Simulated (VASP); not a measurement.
# NaZr5 in VASP: a series of runs

The runs below take NaZr5 through single point, with LDA.

Program: VASP 6.6.1. These are calculated values, not measurements. Logs are shortened: lines on timing, memory, paths and dates and some standing lists are left out, and cuts for length are marked.

## (1) The cell of the first run

The cell holds a slab with vacuum, 6 atoms: a = 4.924 Å, b = 4.924 Å, c = 20.807 Å, α = 90.00°, β = 90.00°, γ = 120.00°.

## (2) Single point, LDA

Input file INCAR:

```
ALGO = Normal
DIPOL = 0.5 0.5 0.318
EDIFF = 1E-6
ENCUT = 400
GGA_COMPAT = False
IDIPOL = 3
ISIF = 2
ISMEAR = 0
LASPH = True
LCHARG = False
LDIPOL = True
LREAL = False
LWAVE = False
NBANDS = 42
NELM = 120
NELMDL = -8
PREC = Accurate
SIGMA = 0.1
```

Input file KPOINTS:

```
k-points
0
Gamma
  6 6 1
```

Input file POSCAR:

```
NaZr5
1.0
    4.9237470465      0.0000000000      0.0000000000
   -2.4618735233      4.2640900241      0.0000000000
    0.0000000000      0.0000000000     20.8069430198
Zr Na
5 1
Direct
    0.6666666667      0.3333333333      0.1922435216
    0.3333333333      0.6666666667      0.2405473814
    0.0000000000      0.0000000000      0.2836188530
    0.6666666667      0.3333333333      0.3199330882
    0.3333333333      0.6666666667      0.3752085548
    1.0000000000      0.0000000000      0.4958413646
```

Potentials or basis: VASP PAW LDA potentials, release 64 (Zr_sv, Na_pv).

Run with:

```bash
$ cat potpaw_LDA.64/Zr_sv/POTCAR potpaw_LDA.64/Na_pv/POTCAR > POTCAR
$ mpirun -np 1 vasp_std > vasp.out
```

OUTCAR:

```text
EDIFF = 1E-6
   ENCUT = 400
   ISIF = 2
   ISMEAR = 0
   LASPH = True
   LREAL = False
   NELM = 120
   NELMDL = -8
   PREC = Accurate

 ion  position               nearest neighbor table
   1  0.667  0.333  0.192-   4 2.66   2 3.02   2 3.02   2 3.02   3 3.42   3 3.42   3 3.42
   2  0.333  0.667  0.241-   5 2.80   3 2.98   3 2.98   3 2.98   1 3.02   1 3.02   1 3.02   4 3.29
                             4 3.29   4 3.29
   3  0.000  0.000  0.284-   4 2.94   4 2.94   4 2.94   2 2.98   2 2.98   2 2.98   1 3.42   1 3.42
                             1 3.42   5 3.42   5 3.42   5 3.42
   4  0.667  0.333  0.320-   1 2.66   3 2.94   3 2.94   3 2.94   5 3.07   5 3.07   5 3.07   2 3.29
                             2 3.29   2 3.29
   5  0.333  0.667  0.375-   2 2.80   4 3.07   4 3.07   4 3.07   3 3.42   3 3.42   3 3.42
   6  0.000  0.000  0.496-

  LATTYP: Found a hexagonal cell.
 ALAT       =     4.9237470465
 C/A-ratio  =     4.2258350852

  Lattice vectors:

 A1 = (   4.9237470465,   0.0000000000,   0.0000000000)
 A2 = (  -2.4618735233,   4.2640900241,   0.0000000000)
 A3 = (   0.0000000000,   0.0000000000,  20.8069430198)

Analysis of symmetry for initial positions (statically):
=====================================================================
 Subroutine PRICEL returns:
 Original cell was already a primitive cell.

 Routine SETGRP: Setting up the symmetry group for a
 hexagonal supercell.

 Subroutine GETGRP returns: Found  6 space group operations
 (whereof  6 operations were pure point group operations)
 out of a pool of 24 trial point group operations.

The static configuration has the point symmetry C_3v.

Analysis of symmetry for dynamics (positions and initial velocities):
=====================================================================
 Subroutine PRICEL returns:
 Original cell was already a primitive cell.

 Routine SETGRP: Setting up the symmetry group for a
 hexagonal supercell.

 Subroutine GETGRP returns: Found  6 space group operations
 (whereof  6 operations were pure point group operations)
 out of a pool of 24 trial point group operations.

The dynamic configuration has the point symmetry C_3v.

 Subroutine INISYM returns: Found  6 space group operations
 (whereof  6 operations are pure point group operations),
 and found     1 'primitive' translations

----------------------------------------------------------------------------------------

                                     Primitive cell

  volume of cell :     436.8480

  direct lattice vectors                    reciprocal lattice vectors
     4.923747046  0.000000000  0.000000000     0.203097355  0.117258312  0.000000000
    -2.461873523  4.264090024  0.000000000     0.000000000  0.234516625  0.000000000
     0.000000000  0.000000000 20.806943020     0.000000000  0.000000000  0.048060880

  length of vectors
     4.923747046  4.923747047 20.806943020     0.234516625  0.234516625  0.048060880

  position of ions in fractional coordinates (direct lattice)
     0.666666667  0.333333333  0.192243522
     0.333333333  0.666666667  0.240547381
     0.000000000  0.000000000  0.283618853
     0.666666667  0.333333333  0.319933088
     0.333333333  0.666666667  0.375208555
     0.000000000  0.000000000  0.495841365

  ion indices of the primitive-cell ions
   primitive index   ion index
                 1           1
                 2           2
                 3           3
                 4           4
                 5           5
                 6           6

----------------------------------------------------------------------------------------

 KPOINTS: k-points

Automatic generation of k-mesh.
 Grid dimensions read from file:
 generate k-points for:    6    6    1

 Generating k-lattice:

  Cartesian coordinates                     Fractional coordinates (reciprocal lattice)
     0.033849559  0.019543052  0.000000000     0.166666667  0.000000000  0.000000000
     0.000000000  0.039086104  0.000000000     0.000000000  0.166666667  0.000000000
     0.000000000  0.000000000  0.048060880     0.000000000  0.000000000  1.000000000

  Length of vectors
     0.039086104  0.039086104  0.048060880

  Shift w.r.t. Gamma in fractional coordinates (k-lattice)
     0.000000000  0.000000000  0.000000000

 Subroutine IBZKPT returns following result:
 ===========================================

 Found      7 irreducible k-points:

 Following reciprocal coordinates:
            Coordinates               Weight
  0.000000  0.000000  0.000000      1.000000
  0.166667  0.000000  0.000000      6.000000
  0.333333  0.000000  0.000000      6.000000
  0.500000  0.000000  0.000000      3.000000
  0.166667  0.166667  0.000000      6.000000
  0.333333  0.166667  0.000000     12.000000
  0.333333  0.333333  0.000000      2.000000
   k-points           NKPTS =      7   k-points in BZ     NKDIM =      7   number of bands    NBANDS=     42
   number of dos      NEDOS =    301   number of ions     NIONS =      6
   total plane-waves  NPLWV = 143360
   dimension x,y,z NGX =    32 NGY =   32 NGZ =  140
   dimension x,y,z NGXF=    64 NGYF=   64 NGZF=  280
   ions per type =               5   1
   NGX,Y,Z   is equivalent  to a cutoff of  10.80, 10.80, 11.19 a.u.
   NGXF,Y,Z  is equivalent  to a cutoff of  21.61, 21.61, 22.37 a.u.
 SYSTEM =  unknown system
   PREC   = accura    normal or accurate (medium, high low for compatibility)
   ISTART =      0    job   : 0-new  1-cont  2-samecut
   ICHARG =      2    charge: 1-file 2-atom 10-const
   ISPIN  =      1    spin polarized calculation?
   LNONCOLLINEAR =      F non collinear calculations
   LSORBIT =      F    spin-orbit coupling
   LASPH  =      T    aspherical Exc in radial PAW
   ENCUT  =  400.0 eV  29.40 Ry    5.42 a.u.   8.03  8.03 33.93*2*pi/ulx,y,z
   NELM   =    120;   NELMIN=  2; NELMDL= -8     # of ELM steps
   EDIFF  = 0.1E-05   stopping-criterion for ELM
   LREAL  =      F    real-space projection
   EDIFFG = 0.1E-04   stopping-criterion for IOM
   NSW    =      0    number of steps for IOM
   IBRION =     -1    ionic relax: 0-MD 1-quasi-New 2-CG
   NFREE  =      0    steps in history (QN), initial steepest desc. (CG)
   ISIF   =      2    stress and relaxation
   ISYM   =      2    0-nonsym 1-usesym 2-fastsym
   POTIM  = 0.5000    time-step for ionic-motion
   TEBEG  =    0.0;   TEEND  =   0.0 temperature during run
   PSTRESS=    0.0 pullay stress
   NELECT =      67.0000    total number of electrons
   NUPDOWN=      -1.0000    fix difference up-down
   EMIN   =  10.00;   EMAX   =-10.00  energy-range for DOS
   EFERMI =   0.00;   METHOD = LEGACY
   ISMEAR =     0;   SIGMA  =   0.10  broadening in eV -4-tet -1-fermi 0-gaus
   EFERMI_NEDOS =   21; number of points for ismear=-14 and -15
   IALGO  =     38    algorithm
   IMIX   =      4    mixing-type and parameters
     AMIX     =   0.40;   BMIX     =  1.00
     AMIX_MAG =   1.60;   BMIX_MAG =  1.00
  volume/ion in A,a.u.               =      72.81       491.33
  Fermi-wavevector in a.u.,A,eV,Ry     =   0.876307  1.655980 10.448105  0.767914
  Thomas-Fermi vector in A             =   1.996099
   LORBIT       =      0    0 simple, 1 ext, 2 COOP (PROOUT), +10 PAW based schemes
   GGA     = CA    functional components
   LHFCALC =     F    Hartree Fock is set to
   AEXX    =    0.0000 exact exchange contribution
   IVDW    =     0    specifies the selected vdW correction
   LEPSILON=     F    determine dielectric tensor
   LRPA    =     F    only Hartree local field effects (RPA)
 non-spin polarized calculation
 Gauss-broadening in eV      SIGMA  =   0.10
  energy-cutoff  :      400.00
  volume of cell :      436.85
 maximum number of plane-waves:      7946
   NGX = 17   NGY = 17   NGZ = 67

 dipolmoment           0.000000      0.000000      0.573404 electrons x Angstroem

 number of electron      66.9999988 magnetization

 dipolmoment           0.000000      0.000000     -0.106599 electrons x Angstroem

 Free energy of the ion-electron system (eV)
  ---------------------------------------------------
  ext. energy  EPLUGINS =         0.00000000
  ---------------------------------------------------
  free energy    TOTEN  =       -42.70150941 eV

  energy without entropy =      -42.66878404  energy(sigma->0) =      -42.68514672

 E-fermi :   0.2599     XC(G=0):  -4.6149

 val. band max:        0.2488125784   @ k =   0.3333   0.3333   0.0000
 cond. band min:       0.2850612449   @ k =   0.3333   0.3333   0.0000
 fundamental gap:      0.0362486665
 Fermi energy:         0.2599137311

 k-point     1 :       0.0000    0.0000    0.0000
  band No.  band energies     occupation
      1     -48.4320      2.00000
      2     -48.3984      2.00000
      3     -47.9105      2.00000
      4     -47.5359      2.00000
      5     -47.4730      2.00000
      6     -26.9392      2.00000
[... 34 lines left out ...]
     41       2.7029      0.00000
     42       2.7127      0.00000

 k-point     2 :       0.1667    0.0000    0.0000
  band No.  band energies     occupation
      1     -48.4297      2.00000
      2     -48.3976      2.00000
      3     -47.9037      2.00000
      4     -47.5411      2.00000
      5     -47.4787      2.00000
      6     -26.9538      2.00000
[... 34 lines left out ...]
     41       2.2727      0.00000
     42       2.5053      0.00000

 k-point     3 :       0.3333    0.0000    0.0000
  band No.  band energies     occupation
      1     -48.4253      2.00000
      2     -48.3959      2.00000
      3     -47.8885      2.00000
      4     -47.5530      2.00000
      5     -47.4899      2.00000
      6     -26.9864      2.00000
[... 34 lines left out ...]
     41       2.1935      0.00000
     42       2.2221      0.00000

 k-point     4 :       0.5000    0.0000    0.0000
  band No.  band energies     occupation
      1     -48.4232      2.00000
      2     -48.3951      2.00000
      3     -47.8800      2.00000
      4     -47.5598      2.00000
      5     -47.4954      2.00000
      6     -27.0027      2.00000
[... 34 lines left out ...]
     41       2.1258      0.00000
     42       2.2178      0.00000

 k-point     5 :       0.1667    0.1667    0.0000
  band No.  band energies     occupation
      1     -48.4264      2.00000
      2     -48.3964      2.00000
      3     -47.8924      2.00000
      4     -47.5496      2.00000
      5     -47.4873      2.00000
      6     -26.9790      2.00000
[... 34 lines left out ...]
     41       2.0550      0.00000
     42       2.3529      0.00000

 k-point     6 :       0.3333    0.1667    0.0000
  band No.  band energies     occupation
      1     -48.4233      2.00000
      2     -48.3950      2.00000
      3     -47.8800      2.00000
      4     -47.5591      2.00000
      5     -47.4961      2.00000
      6     -27.0041      2.00000
[... 34 lines left out ...]
     41       1.8607      0.00000
     42       2.1417      0.00000

 k-point     7 :       0.3333    0.3333    0.0000
  band No.  band energies     occupation
      1     -48.4224      2.00000
      2     -48.3946      2.00000
      3     -47.8754      2.00000
      4     -47.5619      2.00000
      5     -47.4997      2.00000
      6     -27.0120      2.00000
[... 34 lines left out ...]
     41       1.6471      0.00000
     42       1.9778      0.00000

------------------------ aborting loop because EDIFF is reached ----------------------------------------

 vacuum level on the upper side and lower side of the slab       (xc-potential included)        -0.733         0.248

  FORCE on cell =-STRESS in cart. coord.  units (eV):
  Direction    XX          YY          ZZ          XY          YZ          ZX
  --------------------------------------------------------------------------------------
  -------------------------------------------------------------------------------------
  Total       -4.8124986     -4.8124986     -1.5012041      0.0000000      0.0000000     -0.0000000
  in kB      -17.6502484    -17.6502484     -5.5057940      0.0000000      0.0000000     -0.0000000
  external PRESSURE =     -13.6020969 kB  Pullay stress =       0.0000000 kB

 VOLUME and BASIS-vectors are now :
 -----------------------------------------------------------------------------
  energy-cutoff  :      400.00
  volume of cell :      436.85
      direct lattice vectors                 reciprocal lattice vectors
     4.923747046  0.000000000  0.000000000     0.203097355  0.117258312  0.000000000
    -2.461873523  4.264090024  0.000000000     0.000000000  0.234516625  0.000000000
     0.000000000  0.000000000 20.806943020     0.000000000  0.000000000  0.048060880

 POSITION                                       TOTAL-FORCE (eV/Angst)
 -----------------------------------------------------------------------------------
      2.46187      1.42136      4.00000        -0.000000      0.000000     -0.753537
     -0.00000      2.84273      5.00506        -0.000000     -0.000000      0.809238
      0.00000      0.00000      5.90124        -0.000000      0.000000      0.048009
      2.46187      1.42136      6.65683         0.000000     -0.000000      0.407336
     -0.00000      2.84273      7.80694         0.000000     -0.000000      0.005636
      0.00000      0.00000     10.31694        -0.000000     -0.000000     -0.516683
 -----------------------------------------------------------------------------------
    total drift:                                0.000000      0.000000      0.000609

  FREE ENERGIE OF THE ION-ELECTRON SYSTEM (eV)
  ---------------------------------------------------
  free  energy   TOTEN  =       -42.7015094095 eV

  energy  without entropy=      -42.6687840383  energy(sigma->0) =      -42.68514672

 vacuum level on the upper side and lower side of the slab         2.693         3.698
```

It took 4 min on 1 thread of Intel Xeon (Emerald Rapids), shared host; peak memory 0.32 GiB.

Results:

```yaml
Free_energy: -42.7015 eV
Largest_force: 0.809 eV/Å
Band_gap_on_the_k_mesh: zero (an odd number of electrons rules out a gap without spin polarisation)
```

Forces on the atoms (eV/Å):
```
Zr   0.000  0.000 -0.754
Zr   0.000  0.000  0.809
Zr   0.000  0.000  0.048
Zr   0.000  0.000  0.407
Zr   0.000  0.000  0.006
Na   0.000  0.000 -0.517
```

(Continued in part 2 of 2.)

The gap in the log of VASP goes by the Fermi energy; the results here count the filled bands.